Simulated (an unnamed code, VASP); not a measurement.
# Cross-check of AlRu between VASP and the unnamed code, part 2 of 2

One calculation is typed for both programs; each brings its own data sets. How far apart do they land? The cell is taken from a series of runs on this material, whose earlier steps may have relaxed, scaled, displaced or heated it; both programs get it as it stands.

VASP 6.6.1 and the unnamed code.

So far: The structure; the unnamed code: zone-centre phonons, LDA.

## Step 3: VASP: zone-centre phonons, LDA

Level of this step: LDA; plane waves and PAW (Al, Ru_pv) (VASP).

The same cell, functional (in two slightly different forms), mesh and smearing now go to VASP, with its own data sets.

Lines of VASP's logs that name or quote its potential files are left out.

Contents of INCAR:

```
SYSTEM = AlRu
PREC = Accurate
ENCUT = 500
EDIFF = 1E-08
NELM = 120
ISMEAR = 1
SIGMA = 0.2
LREAL = .FALSE.
ALGO = Normal
GGA = CA
NBANDS = 14
LASPH = .TRUE.
LORBIT = 11
LWAVE = .FALSE.
LCHARG = .FALSE.
ISIF = 2
IBRION = 8
GGA_COMPAT = .FALSE.
KPAR = 2
```

Contents of POSCAR:

```
AlRu
1.0
    2.8354928275      0.0000000000      0.0000000000
    0.0000000000      2.8354928275      0.0000000000
    0.0000000000      0.0000000000      3.0828057161
Al Ru
1 1
Direct
    0.0000000000      0.0000000000      0.0000000000
    0.5000000000      0.5000000000      0.5000000000
```

Contents of KPOINTS:

```
Automatic mesh
0
Gamma
16 16 16
0 0 0
```

Potentials, in the order of the species: Al and Ru_pv (LDA family, release 64).

Launch:

```sh
$ mpirun -np 2 vasp_std
```

Numbers of over 12 decimals in the logs are rounded to 6 here.

The program printed:

```text
[banner, memory and clock lines left out]
running    2 mpi-ranks, on    1 nodes
 distrk:  each k-point on    1 cores,    2 groups
 distr:  one band on    1 cores,    1 groups

 POSCAR found type information on POSCAR AlRu
 POSCAR found :  2 types and       2 ions
 LDA part: xc-table for (Slater(with rela. corr.)+CA(PZ))
 , standard interpolation
 POSCAR, INCAR and KPOINTS ok, starting setup
 FFT: planning ... GRIDC
 FFT: planning ... GRID_SOFT
 FFT: planning ... GRID
 WAVECAR not read
 entering main loop
       N       E                     dE             d eps       ncg     rms          rms(c)
DAV:   1     0.112753874232E+03    0.11275E+03   -0.92702E+03 11676   0.111E+03
DAV:   2    -0.149121307105E+02   -0.12767E+03   -0.12207E+03 12630   0.320E+02
DAV:   3    -0.167623267342E+02   -0.18502E+01   -0.18419E+01 13782   0.409E+01
DAV:   4    -0.167763875012E+02   -0.14061E-01   -0.14056E-01 14514   0.359E+00
DAV:   5    -0.167766181279E+02   -0.23063E-03   -0.23053E-03 14418   0.384E-01    0.147E+01
DAV:   6    -0.161588093714E+02    0.61781E+00   -0.24546E+00 12354   0.183E+01    0.274E+00
DAV:   7    -0.160961969162E+02    0.62612E-01   -0.19086E-01 12144   0.505E+00    0.258E+00
DAV:   8    -0.160764502606E+02    0.19747E-01   -0.19813E-02 14220   0.107E+00    0.224E-01
DAV:   9    -0.160762973833E+02    0.15288E-03   -0.59373E-04 14240   0.145E-01    0.133E-01
DAV:  10    -0.160762806965E+02    0.16687E-04   -0.48997E-05 13548   0.789E-02    0.145E-02
DAV:  11    -0.160762793148E+02    0.13817E-05   -0.63195E-06 14222   0.280E-02    0.838E-03
DAV:  12    -0.160762792090E+02    0.10580E-06   -0.23710E-07 14402   0.525E-03    0.218E-03
DAV:  13    -0.160762791976E+02    0.11347E-07   -0.13522E-08 11228   0.127E-03    0.246E-04
DAV:  14    -0.160762791977E+02   -0.10232E-09   -0.92808E-10  9678   0.316E-04
   1 F= -.16076279E+02 E0= -.16076101E+02  d E =-.535220E-03
 Linear response reoptimize wavefunctions to high precision
DAV:   1    -0.160762791977E+02    0.22055E-10   -0.14212E-10 10446   0.124E-04
 Linear response DOF=           4
 Linear response progress:
  Degree of freedom:   1/  4
       N       E                     dE             d eps       ncg     rms          rms(c)
RMM:   1    -0.618564805469E-02   -0.61856E-02    0.30096E-03 37274   0.110E+00
RMM:   2    -0.579422348858E-02    0.39142E-03   -0.34714E-04 30346   0.140E-01    0.603E-02
RMM:   3    -0.574636908590E-02    0.47854E-04   -0.14153E-04 30267   0.750E-02    0.293E-02
RMM:   4    -0.581132717329E-02   -0.64958E-04   -0.79319E-05 32311   0.524E-02    0.672E-03
RMM:   5    -0.581616170483E-02   -0.48345E-05   -0.20816E-06 31116   0.139E-02    0.170E-03
RMM:   6    -0.581928226952E-02   -0.31206E-05   -0.17090E-07 35352   0.360E-03    0.638E-04
RMM:   7    -0.581810403122E-02    0.11782E-05   -0.18766E-08 32981   0.107E-03    0.878E-05
RMM:   8    -0.581825357419E-02   -0.14954E-06   -0.25553E-09 34444   0.275E-04    0.596E-05
RMM:   9    -0.581831305022E-02   -0.59476E-07   -0.31188E-10 36639   0.795E-05    0.144E-05
RMM:  10    -0.581830982496E-02    0.32253E-08   -0.38098E-10 36246   0.214E-05    0.292E-06
 first order change of Fermi-energy   0.12944E-03
 force on displaced ion       1 direction 1 :  -9.123   0.000   0.000
 Linear response progress:
  Degree of freedom:   2/  4
       N       E                     dE             d eps       ncg     rms          rms(c)
RMM:   1    -0.792487748160E-02   -0.79249E-02    0.12157E-02 20465   0.139E+00
RMM:   2    -0.746492705366E-02    0.45995E-03   -0.53009E-04 17197   0.172E-01    0.759E-02
RMM:   3    -0.732363222960E-02    0.14129E-03   -0.35218E-04 16658   0.110E-01    0.328E-02
RMM:   4    -0.739736393213E-02   -0.73732E-04   -0.14389E-04 17879   0.669E-02    0.845E-03
RMM:   5    -0.740011160501E-02   -0.27477E-05   -0.44399E-06 16926   0.197E-02    0.259E-03
RMM:   6    -0.740758377769E-02   -0.74722E-05   -0.72405E-07 18743   0.633E-03    0.958E-04
RMM:   7    -0.740488209617E-02    0.27017E-05   -0.82790E-08 18441   0.209E-03    0.121E-04
RMM:   8    -0.740493862407E-02   -0.56528E-07   -0.64630E-09 19009   0.430E-04    0.816E-05
RMM:  10    -0.740501878363E-02   -0.18695E-07   -0.41916E-10 19271   0.418E-05    0.917E-06
RMM:  11    -0.740501759044E-02    0.11932E-08   -0.68659E-10 20319   0.159E-05    0.598E-06
 first order change of Fermi-energy  -0.81554E-04
 force on displaced ion       1 direction 3 :  -0.000   0.000 -10.471
 Linear response progress:
  Degree of freedom:   3/  4
       N       E                     dE             d eps       ncg     rms          rms(c)
RMM:   1    -0.524629468366E+00   -0.52463E+00    0.40549E+00 21368   0.639E+01
RMM:   2    -0.633209222596E+00   -0.10858E+00   -0.11543E-01 30315   0.302E+00    0.151E-01
RMM:   3    -0.633252488101E+00   -0.43266E-04   -0.21731E-03 35098   0.364E-01    0.843E-02
RMM:   4    -0.632718678902E+00    0.53381E-03   -0.20736E-04 35401   0.135E-01    0.210E-02
RMM:   5    -0.632648578131E+00    0.70101E-04   -0.14837E-05 37344   0.329E-02    0.904E-03
RMM:   6    -0.632607536089E+00    0.41042E-04   -0.14897E-06 38455   0.948E-03    0.932E-04
RMM:   7    -0.632609168407E+00   -0.16323E-05   -0.48612E-07 38536   0.235E-03    0.331E-04
RMM:   8    -0.632610180950E+00   -0.10125E-05   -0.25504E-07 39492   0.892E-04    0.114E-04
RMM:   9    -0.632610850389E+00   -0.66944E-06   -0.17055E-07 41561   0.362E-04    0.639E-05
RMM:  10    -0.632612073220E+00   -0.12228E-05   -0.93550E-08 39847   0.226E-04    0.624E-06
RMM:  11    -0.632611900157E+00    0.17306E-06   -0.59334E-08 42220   0.123E-04    0.448E-06
RMM:  12    -0.632611868584E+00    0.31573E-07   -0.35377E-08 41624   0.857E-05    0.738E-07
RMM:  13    -0.632611859517E+00    0.90667E-08   -0.23254E-08 43017   0.630E-05    0.653E-07
 first order change of Fermi-energy   0.73865E-03
 force on displaced ion       2 direction 1 :  -9.125   0.000   0.000
 Linear response progress:
  Degree of freedom:   4/  4
       N       E                     dE             d eps       ncg     rms          rms(c)
RMM:   1    -0.541030541581E+00   -0.54103E+00    0.43270E+00 11973   0.641E+01
RMM:   2    -0.651251195624E+00   -0.11022E+00   -0.11872E-01 16825   0.304E+00    0.170E-01
RMM:   3    -0.651557338719E+00   -0.30614E-03   -0.21558E-03 19303   0.359E-01    0.951E-02
RMM:   4    -0.651282354759E+00    0.27498E-03   -0.23831E-04 19270   0.139E-01    0.210E-02
RMM:   5    -0.651183823149E+00    0.98532E-04   -0.17428E-05 20914   0.344E-02    0.119E-02
RMM:   6    -0.651084707518E+00    0.99116E-04   -0.17958E-06 20526   0.108E-02    0.631E-04
RMM:   7    -0.651090154863E+00   -0.54473E-05   -0.50272E-07 21905   0.260E-03    0.352E-04
RMM:   8    -0.651096301206E+00   -0.61463E-05   -0.39821E-07 21343   0.915E-04    0.138E-04
RMM:   9    -0.651099577918E+00   -0.32767E-05   -0.23730E-07 21837   0.477E-04    0.248E-05
RMM:  10    -0.651099062094E+00    0.51582E-06   -0.12405E-07 22317   0.229E-04    0.680E-06
RMM:  11    -0.651099052870E+00    0.92243E-08   -0.10455E-07 24178   0.128E-04    0.457E-06
RMM:  12    -0.651099031944E+00    0.20926E-07   -0.66620E-08 22655   0.929E-05    0.288E-06
RMM:  13    -0.651098997804E+00    0.34140E-07   -0.32889E-08 23008   0.694E-05    0.942E-07
RMM:  14    -0.651099003224E+00   -0.54196E-08   -0.21971E-08 22907   0.571E-05    0.437E-07
 first order change of Fermi-energy   0.18559E-02
 force on displaced ion       2 direction 3 :   0.000  -0.000 -10.481
 Linear response finished
```

From OUTCAR (step 3):

```text
ion  position               nearest neighbor table
   1  0.000  0.000  0.000-   2 2.53   2 2.53   2 2.53   2 2.53   2 2.53   2 2.53   2 2.53   2 2.53

  LATTYP: Found a simple tetragonal cell.
 ALAT       =     2.8354928275
 C/A-ratio  =     1.0872204247

 Subroutine GETGRP returns: Found 16 space group operations
 (whereof 16 operations were pure point group operations)

The static configuration has the point symmetry D_4h.

 Found    405 irreducible k-points:

   k-points           NKPTS =    405   k-points in BZ     NKDIM =    405   number of bands    NBANDS=     14

   dimension x,y,z NGX =    24 NGY =   24 NGZ =   24
   dimension x,y,z NGXF=    48 NGYF=   48 NGZF=   48

   ENCUT  =  500.0 eV  36.75 Ry    6.06 a.u.   5.17  5.17  5.62*2*pi/ulx,y,z

   NELECT =      17.0000    total number of electrons

 k-points in reciprocal lattice and weights: Automatic mesh
   0.00000000  0.00000000  0.00000000       0.000
   0.06250000  0.00000000  0.00000000       0.001
   0.12500000  0.00000000  0.00000000       0.001
   0.18750000  0.00000000  0.00000000       0.001
   0.25000000  0.00000000  0.00000000       0.001
   0.31250000  0.00000000  0.00000000       0.001
   0.37500000  0.00000000  0.00000000       0.001
   0.43750000  0.00000000  0.00000000       0.001
   0.50000000  0.00000000  0.00000000       0.000
[...]
0.50000000  0.43750000  0.50000000       0.001
   0.50000000  0.50000000  0.50000000       0.000

 average (electrostatic) potential at core
       1 -65.5623       2 -67.3031

  Total        2.5876873      2.5876873      0.1104005      0.0000000      0.0000000      0.0000000
  in kB      167.2704107    167.2704107      7.1363892      0.0000000      0.0000000      0.0000000
  external PRESSURE =     113.8924036 kB  Pullay stress =       0.0000000 kB

  energy-cutoff  :      500.00
  volume of cell :       24.79
      direct lattice vectors                 reciprocal lattice vectors
     2.835492827  0.000000000  0.000000000     0.352672379  0.000000000  0.000000000
     0.000000000  2.835492827  0.000000000     0.000000000  0.352672379  0.000000000
     0.000000000  0.000000000  3.082805716     0.000000000  0.000000000  0.324379832

 POSITION                                       TOTAL-FORCE (eV/Angst)
 -----------------------------------------------------------------------------------
      0.00000      0.00000      0.00000         0.000000      0.000000      0.000000
      1.41775      1.41775      1.54140         0.000000      0.000000      0.000000
 -----------------------------------------------------------------------------------
    total drift:                                0.000000     -0.000000     -0.000000

 Eigenvectors and eigenvalues of the dynamical matrix
 ----------------------------------------------------

   1 f  =   10.963237 THz    68.884047 2PiTHz  365.694210 cm-1    45.340283 meV
             X         Y         Z           dx          dy          dz
      0.000000  0.000000  0.000000     0.000000   -0.000000   -0.888327
      1.417746  1.417746  1.541403    -0.000000    0.000000    0.459211

   2 f  =   10.232321 THz    64.291566 2PiTHz  341.313474 cm-1    42.317458 meV
             X         Y         Z           dx          dy          dz
      0.000000  0.000000  0.000000     0.888393    0.000000   -0.000000
      1.417746  1.417746  1.541403    -0.459083   -0.000000    0.000000

   3 f  =   10.232321 THz    64.291566 2PiTHz  341.313474 cm-1    42.317458 meV
             X         Y         Z           dx          dy          dz
      0.000000  0.000000  0.000000    -0.000000    0.888393   -0.000000
      1.417746  1.417746  1.541403     0.000000   -0.459083    0.000000

   4 f/i=    0.000653 THz     0.004102 2PiTHz    0.021776 cm-1     0.002700 meV
             X         Y         Z           dx          dy          dz
      0.000000  0.000000  0.000000    -0.396932    0.230656   -0.000000
      1.417746  1.417746  1.541403    -0.768122    0.446354   -0.000000

   5 f/i=    0.000653 THz     0.004102 2PiTHz    0.021776 cm-1     0.002700 meV
             X         Y         Z           dx          dy          dz
      0.000000  0.000000  0.000000    -0.230656   -0.396932    0.000000
      1.417746  1.417746  1.541403    -0.446354   -0.768122    0.000000

   6 f/i=    0.002274 THz     0.014289 2PiTHz    0.075856 cm-1     0.009405 meV
             X         Y         Z           dx          dy          dz
      0.000000  0.000000  0.000000     0.000000    0.000000    0.459211
      1.417746  1.417746  1.541403     0.000000    0.000000    0.888327

 ELASTIC MODULI CONTR FROM IONIC RELAXATION (kBar)
 Direction    XX          YY          ZZ          XY          YZ          ZX
 --------------------------------------------------------------------------------
 XX           0.0000      0.0000      0.0000      0.0000      0.0000      0.0000
 YY           0.0000      0.0000      0.0000      0.0000      0.0000      0.0000
 ZZ           0.0000      0.0000      0.0000      0.0000      0.0000      0.0000
 XY           0.0000      0.0000      0.0000      0.0000      0.0000      0.0000
 YZ           0.0000      0.0000      0.0000      0.0000      0.0000      0.0000
 ZX           0.0000      0.0000      0.0000      0.0000      0.0000      0.0000
 --------------------------------------------------------------------------------
```

## Step 4: Comparison

Known differences besides the potentials themselves: the two LDA forms differ slightly; the data sets hold 19 valence electrons in the unnamed code (on its PAW soft_1 files) and 17 in VASP; the cutoff is 420 eV in the unnamed code and 500 eV in VASP; VASP's log shows a relativistic correction to its local exchange, the unnamed code's none. Total energies have different zeros and are not compared.

Both answers:

| quantity | unnamed code | VASP | difference |
| --- | --- | --- | --- |
| optical mode 1 to 2 (cm⁻¹) | 338.6 | 341.3 | -0.81 % |
| optical mode 3 (cm⁻¹) | 362.3 | 365.7 | -0.92 % |

Modes are paired by rising frequency, not by their patterns, so a pair may set unlike modes beside each other; they are those without the splitting of longitudinal modes.

## Step 5: What came out

```yaml
r_m_s_difference_of_the_optical_zone_centre_modes_each_program_s_sorted_by_frequency_zone_centre_phonons_lda: 3.0 cm⁻¹
difference_in_optical_mode_3_zone_centre_phonons_lda: -0.9 %
```

The r.m.s. difference of the optical zone-centre modes, each program's sorted by frequency is 3.0 cm⁻¹ (zone-centre phonons, LDA). The data sets hold unlike numbers of valence electrons (19 in the unnamed code and 17 in VASP), so part of the differences may come from the potentials. Among the rows given in per cent, the largest difference of the zone-centre phonons, LDA pair is in optical mode 3, -0.9 %. How closely two codes agree says nothing of how well the functional describes the real material.

[Lines on the potential files, build, host, timing and source positions are cut from VASP's logs without a mark.]

[Logs are printed without paths, hosts, clocks, repeated set-up lines and the standing remarks that a program may print on its own settings, such as how far it seeks lower states.]

[Hosts, paths, dates, database ids (printed as entryN), source tags and the programs' standing remarks are cut or masked in the printed files.]

[VASP runs that did not converge can be left out without a line of their own.]
